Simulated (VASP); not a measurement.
# CdAu (P-6m2) in VASP: further runs

The runs below take CdAu through single point, with PBEsol.

Program: VASP 6.6.1. These are calculated values, not measurements. Logs are shortened: lines on timing, memory, paths and dates and some standing lists are left out, and cuts for length are marked.

## 1. The cell of the first run

Symmetry: P-6m2, No. 187, hexagonal system. The conventional cell has a = 2.877 Å, b = 2.877 Å, c = 4.847 Å, α = 90.00°, β = 90.00°, γ = 120.00°. Within 3.8 Å of Cd (site symmetry -6m2) lie 6 Cd at 2.88 Å and 6 Au at 2.94 Å. Within 3.8 Å of Au (site symmetry -6m2) lie 6 Au at 2.88 Å and 6 Cd at 2.94 Å.

## 2. Single point, PBEsol

INCAR reads:

```
ALGO = Fast
EDIFF = 1E-6
ENCUT = 520
GGA = PS
ISIF = 2
ISMEAR = 0
LASPH = T
LCHARG = F
LREAL = F
LWAVE = F
NBANDS = 18
NELM = 60
PREC = Accurate
SIGMA = 0.15
```

KPOINTS reads:

```
k-points
0
Gamma
  18 18 10
```

POSCAR reads:

```
CdAu
1.0
    2.8774000000      0.0000000000      0.0000000000
   -1.4387000000      2.4919014968      0.0000000000
    0.0000000000      0.0000000000      4.8470000000
Cd Au
1 1
Direct
    0.0000000000      0.0000000000      0.0000000000
    0.3333333333      0.6666666667      0.5000000000
```

Potentials or basis: VASP PAW PBE potentials, release 64 (Cd, Au).

The run is started by

```sh
$ cat potpaw_PBE.64/Cd/POTCAR potpaw_PBE.64/Au/POTCAR > POTCAR
$ mpirun -np 1 vasp_std > vasp.out
```

OUTCAR:

```text
EDIFF = 1E-6
   ENCUT = 520
   GGA = PS
   ISIF = 2
   ISMEAR = 0
   LASPH = T
   LREAL = F
   NELM = 60
   PREC = Accurate

 ion  position               nearest neighbor table
   1  0.000  0.000  0.000-   2 2.94   2 2.94   2 2.94   2 2.94   2 2.94   2 2.94
   2  0.333  0.667  0.500-   1 2.94   1 2.94   1 2.94   1 2.94   1 2.94   1 2.94

  LATTYP: Found a hexagonal cell.
 ALAT       =     2.8774000000
 C/A-ratio  =     1.6845068465

  Lattice vectors:

 A1 = (   2.8774000000,   0.0000000000,   0.0000000000)
 A2 = (  -1.4387000000,   2.4919014968,   0.0000000000)
 A3 = (   0.0000000000,   0.0000000000,   4.8470000000)

Analysis of symmetry for initial positions (statically):
=====================================================================
 Subroutine PRICEL returns:
 Original cell was already a primitive cell.

 Routine SETGRP: Setting up the symmetry group for a
 hexagonal supercell.

 Subroutine GETGRP returns: Found 12 space group operations
 (whereof 12 operations were pure point group operations)
 out of a pool of 24 trial point group operations.

The static configuration has the point symmetry D_3h.

Analysis of symmetry for dynamics (positions and initial velocities):
=====================================================================
 Subroutine PRICEL returns:
 Original cell was already a primitive cell.

 Routine SETGRP: Setting up the symmetry group for a
 hexagonal supercell.

 Subroutine GETGRP returns: Found 12 space group operations
 (whereof 12 operations were pure point group operations)
 out of a pool of 24 trial point group operations.

The dynamic configuration has the point symmetry D_3h.

 Subroutine INISYM returns: Found 12 space group operations
 (whereof 12 operations are pure point group operations),
 and found     1 'primitive' translations

----------------------------------------------------------------------------------------

                                     Primitive cell

  volume of cell :      34.7539

  direct lattice vectors                    reciprocal lattice vectors
     2.877400000  0.000000000  0.000000000     0.347535970  0.200649986  0.000000000
    -1.438700000  2.491901497  0.000000000     0.000000000  0.401299972  0.000000000
     0.000000000  0.000000000  4.847000000     0.000000000  0.000000000  0.206313183

  length of vectors
     2.877400000  2.877400000  4.847000000     0.401299972  0.401299972  0.206313183

  position of ions in fractional coordinates (direct lattice)
     0.000000000  0.000000000  0.000000000
     0.333333333  0.666666667  0.500000000

  ion indices of the primitive-cell ions
   primitive index   ion index
                 1           1
                 2           2

----------------------------------------------------------------------------------------

 KPOINTS: k-points

Automatic generation of k-mesh.
 Grid dimensions read from file:
 generate k-points for:   18   18   10

 Generating k-lattice:

  Cartesian coordinates                     Fractional coordinates (reciprocal lattice)
     0.019307554  0.011147221  0.000000000     0.055555556  0.000000000  0.000000000
     0.000000000  0.022294443  0.000000000     0.000000000  0.055555556  0.000000000
     0.000000000  0.000000000  0.020631318     0.000000000  0.000000000  0.100000000

  Length of vectors
     0.022294443  0.022294443  0.020631318

  Shift w.r.t. Gamma in fractional coordinates (k-lattice)
     0.000000000  0.000000000  0.000000000

 Subroutine IBZKPT returns following result:
 ===========================================

 Found    222 irreducible k-points:

 Following reciprocal coordinates:
            Coordinates               Weight
  0.000000  0.000000  0.000000      1.000000
  0.055556  0.000000  0.000000      6.000000
  0.111111  0.000000  0.000000      6.000000
  0.166667  0.000000  0.000000      6.000000
  0.222222  0.000000  0.000000      6.000000
  0.277778  0.000000  0.000000      6.000000
[... 16 lines left out ...]
  0.333333  0.111111  0.000000     12.000000
  0.388889  0.111111  0.000000     12.000000
 [... further k-points ...]
   k-points           NKPTS =    222   k-points in BZ     NKDIM =    222   number of bands    NBANDS=     18
   number of dos      NEDOS =    301   number of ions     NIONS =      2
   total plane-waves  NPLWV =  20736
   dimension x,y,z NGX =    24 NGY =   24 NGZ =   36
   dimension x,y,z NGXF=    48 NGYF=   48 NGZF=   72
   ions per type =               1   1
   NGX,Y,Z   is equivalent  to a cutoff of  13.87, 13.87, 12.35 a.u.
   NGXF,Y,Z  is equivalent  to a cutoff of  27.73, 27.73, 24.70 a.u.
 SYSTEM =  unknown system
   PREC   = accura    normal or accurate (medium, high low for compatibility)
   ISTART =      0    job   : 0-new  1-cont  2-samecut
   ICHARG =      2    charge: 1-file 2-atom 10-const
   ISPIN  =      1    spin polarized calculation?
   LNONCOLLINEAR =      F non collinear calculations
   LSORBIT =      F    spin-orbit coupling
   LASPH  =      T    aspherical Exc in radial PAW
   ENCUT  =  520.0 eV  38.22 Ry    6.18 a.u.   5.35  5.35  9.01*2*pi/ulx,y,z
   NELM   =     60;   NELMIN=  2; NELMDL= -5     # of ELM steps
   EDIFF  = 0.1E-05   stopping-criterion for ELM
   LREAL  =      F    real-space projection
   EDIFFG = 0.1E-04   stopping-criterion for IOM
   NSW    =      0    number of steps for IOM
   IBRION =     -1    ionic relax: 0-MD 1-quasi-New 2-CG
   NFREE  =      0    steps in history (QN), initial steepest desc. (CG)
   ISIF   =      2    stress and relaxation
   ISYM   =      2    0-nonsym 1-usesym 2-fastsym
   POTIM  = 0.5000    time-step for ionic-motion
   TEBEG  =    0.0;   TEEND  =   0.0 temperature during run
   PSTRESS=    0.0 pullay stress
   NELECT =      23.0000    total number of electrons
   NUPDOWN=      -1.0000    fix difference up-down
   EMIN   =  10.00;   EMAX   =-10.00  energy-range for DOS
   EFERMI =   0.00;   METHOD = LEGACY
   ISMEAR =     0;   SIGMA  =   0.15  broadening in eV -4-tet -1-fermi 0-gaus
   EFERMI_NEDOS =   21; number of points for ismear=-14 and -15
   IALGO  =     68    algorithm
   IMIX   =      4    mixing-type and parameters
     AMIX     =   0.40;   BMIX     =  1.00
     AMIX_MAG =   1.60;   BMIX_MAG =  1.00
  volume/ion in A,a.u.               =      17.38       117.27
  Fermi-wavevector in a.u.,A,eV,Ry     =   1.426645  2.695969 27.692174  2.035317
  Thomas-Fermi vector in A             =   2.546900
   LORBIT       =      0    0 simple, 1 ext, 2 COOP (PROOUT), +10 PAW based schemes
   GGA     = PS    functional components
   LHFCALC =     F    Hartree Fock is set to
   AEXX    =    0.0000 exact exchange contribution
   IVDW    =     0    specifies the selected vdW correction
   LEPSILON=     F    determine dielectric tensor
   LRPA    =     F    only Hartree local field effects (RPA)
 non-spin polarized calculation
 RMM-DIIS sequential band-by-band and
 Gauss-broadening in eV      SIGMA  =   0.15
  energy-cutoff  :      520.00
  volume of cell :       34.75
 maximum number of plane-waves:       955
 NGX is ok and might be reduce to    24
   NGX = 11   NGY = 11   NGZ = 19

 number of electron      22.9999997 magnetization

 Free energy of the ion-electron system (eV)
  ---------------------------------------------------
  ext. energy  EPLUGINS =         0.00000000
  ---------------------------------------------------
  free energy    TOTEN  =        -5.27593738 eV

  energy without entropy =       -5.26930409  energy(sigma->0) =       -5.27262073

 E-fermi :   6.8449     XC(G=0): -12.5975

 val. band max:        6.8371504850   @ k =   0.3333   0.1667   0.4000
 cond. band min:       6.8507756894   @ k =   0.3333   0.0556   0.2000
 fundamental gap:      0.0136252044
 Fermi energy:         6.8448538529

 k-point     1 :       0.0000    0.0000    0.0000
  band No.  band energies     occupation
      1      -3.5148      2.00000
      2      -3.2669      2.00000
      3      -2.6257      2.00000
      4      -2.6257      2.00000
      5      -1.8128      2.00000
      6      -1.8128      2.00000
[... 10 lines left out ...]
     17      23.3582      0.00000
     18      23.3582      0.00000

 k-point     2 :       0.0556    0.0000    0.0000
  band No.  band energies     occupation
      1      -3.4297      2.00000
      2      -3.2253      2.00000
      3      -2.6434      2.00000
      4      -2.5906      2.00000
      5      -1.8544      2.00000
      6      -1.8214      2.00000
[... 10 lines left out ...]
     17      22.6728      0.00000
     18      23.8134      0.00000

 k-point     3 :       0.1111    0.0000    0.0000
  band No.  band energies     occupation
      1      -3.2293      2.00000
      2      -3.0768      2.00000
      3      -2.6715      2.00000
      4      -2.4885      2.00000
      5      -1.9713      2.00000
      6      -1.8462      2.00000
[... 10 lines left out ...]
     17      22.5932      0.00000
     18      24.1773      0.00000

 k-point     4 :       0.1667    0.0000    0.0000
  band No.  band energies     occupation
      1      -3.1096      2.00000
      2      -2.8524      2.00000
      3      -2.5015      2.00000
      4      -2.3286      2.00000
      5      -2.1425      2.00000
      6      -1.8841      2.00000
[... 375 lines left out ...]
      4      -2.0996      2.00000
      5      -1.8817      2.00000
      6      -0.0626      2.00000
[... 10 lines left out ...]
     17      18.7093      0.00000
     18      21.1937      0.00000

 k-point    23 :       0.3333    0.1111    0.0000
  band No.  band energies     occupation
      1      -3.3215      2.00000
      2      -2.8288      2.00000
      3      -2.2869      2.00000
      4      -2.1461      2.00000
      5      -1.7164      2.00000
      6       0.3577      2.00000
[... 10 lines left out ...]
     17      17.4517      0.00000
     18      20.7157      0.00000

 k-point    24 :       0.3889    0.1111    0.0000
  band No.  band energies     occupation
      1      -3.3861      2.00000
      2      -2.9038      2.00000
      3      -2.2035      2.00000
      4      -2.1760      2.00000
      5      -1.6062      2.00000
      6       0.4237      2.00000
[... 10 lines left out ...]
     17      16.4037      0.00000
     18      20.4314      0.00000

 [... further k-points ...]

------------------------ aborting loop because EDIFF is reached ----------------------------------------

  FORCE on cell =-STRESS in cart. coord.  units (eV):
  Direction    XX          YY          ZZ          XY          YZ          ZX
  --------------------------------------------------------------------------------------
  -------------------------------------------------------------------------------------
  Total        1.9063675      1.9063675      0.4349545      0.0000000     -0.0000000      0.0000000
  in kB       87.8846595     87.8846595     20.0516563      0.0000000     -0.0000000      0.0000000
  external PRESSURE =      65.2736585 kB  Pullay stress =       0.0000000 kB

 VOLUME and BASIS-vectors are now :
 -----------------------------------------------------------------------------
  energy-cutoff  :      520.00
  volume of cell :       34.75
      direct lattice vectors                 reciprocal lattice vectors
     2.877400000  0.000000000  0.000000000     0.347535970  0.200649986  0.000000000
    -1.438700000  2.491901497  0.000000000     0.000000000  0.401299972  0.000000000
     0.000000000  0.000000000  4.847000000     0.000000000  0.000000000  0.206313183

 POSITION                                       TOTAL-FORCE (eV/Angst)
 -----------------------------------------------------------------------------------
      0.00000      0.00000      0.00000         0.000000      0.000000      0.000000
     -0.00000      1.66127      2.42350        -0.000000      0.000000      0.000000
 -----------------------------------------------------------------------------------
    total drift:                                0.000000     -0.000000     -0.000000

  FREE ENERGIE OF THE ION-ELECTRON SYSTEM (eV)
  ---------------------------------------------------
  free  energy   TOTEN  =        -5.2759373754 eV

  energy  without entropy=       -5.2693040944  energy(sigma->0) =       -5.27262073
```

Wall time 88 s (1 thread of Intel Xeon 8259CL, shared host); peak memory 0.27 GiB.

Results:

```yaml
Free_energy: -5.2759 eV
Pressure: 6.5 GPa
Band_gap_on_the_k_mesh: zero (an odd number of electrons rules out a gap without spin polarisation)
```

Stress tensor (GPa, compression positive):
```
8.79 0.00 0.00
0.00 8.79 0.00
0.00 0.00 2.01
```

Caveat: the stress differs along the axes, from 2 to 9 GPa; the PAW data sets were made with another functional, which shifts forces and pressure a little; spin-orbit coupling is left out, which moves the levels of the heavy elements.

## 3. Single point, PBEsol

This run uses another cell than the first one, of 17.54 Å³/atom.

INCAR reads:

```
PREC = Accurate
ENCUT = 520
EDIFF = 1E-6
ISMEAR = 0
SIGMA = 0.15
LREAL = F
LASPH = T
NELM = 80
ALGO = Fast
ISIF = 2
LWAVE = F
LCHARG = T
GGA = PS
LELF = T
LVHAR = T
NBANDS = 18
```

KPOINTS reads:

```
Automatic mesh
0
Gamma
  18 18 10
```

POSCAR reads:

```
CdAu
1.0
    2.9279000000      0.0000000000      0.0000000000
   -1.4639500000      2.5356357797      0.0000000000
    0.0000000000      0.0000000000      4.7242000000
Cd Au
1 1
Direct
    0.0000000000      0.0000000000      0.0000000000
    0.3333333333      0.6666666667      0.5000000000
```

Potentials or basis: VASP PAW PBE potentials, release 64 (Cd, Au).

The run is started by

```sh
$ cat potpaw_PBE.64/Cd/POTCAR potpaw_PBE.64/Au/POTCAR > POTCAR
$ mpirun -np 1 vasp_std > vasp.out
```

It took 92 s on 1 thread of Intel Xeon 8259CL, shared host; peak memory 0.27 GiB.

It converged, with:

```yaml
Free_energy: -5.3181 eV
Pressure: 5.0 GPa
Band_gap_on_the_k_mesh: zero (an odd number of electrons rules out a gap without spin polarisation)
```

Stress tensor (GPa, compression positive):
```
6.12 0.00 0.00
0.00 6.12 0.00
0.00 0.00 2.78
```

Levels at points of the mesh, in eV from the Fermi level:
| k point | band 9 | band 10 | band 11 | band 12 | band 13 | band 14 | band 15 | band 16 |
| --- | --- | --- | --- | --- | --- | --- | --- | --- |
| (0.00, 0.00, 0.00) | -4.69 | -3.39 | -3.39 | -2.09 | 1.18 | 13.95 | 15.75 | 15.75 |
| (0.50, 0.00, 0.00) | -3.64 | -2.33 | -2.13 | -0.04 | 4.64 | 5.20 | 6.35 | 8.42 |
| (0.00, 0.00, 0.50) | -4.61 | -4.61 | -3.42 | -3.42 | 8.80 | 9.92 | 14.07 | 14.65 |
| (0.50, 0.00, 0.50) | -3.84 | -2.32 | -1.67 | -0.59 | 2.05 | 2.18 | 11.21 | 11.82 |

Caveat: the cell stands under pressure; the PAW data sets were made with another functional, which shifts forces and pressure a little; spin-orbit coupling is left out, which moves the levels of the heavy elements.

[end of part 1 of 2]

The gap in the log of VASP goes by the Fermi energy; the results here count the filled bands.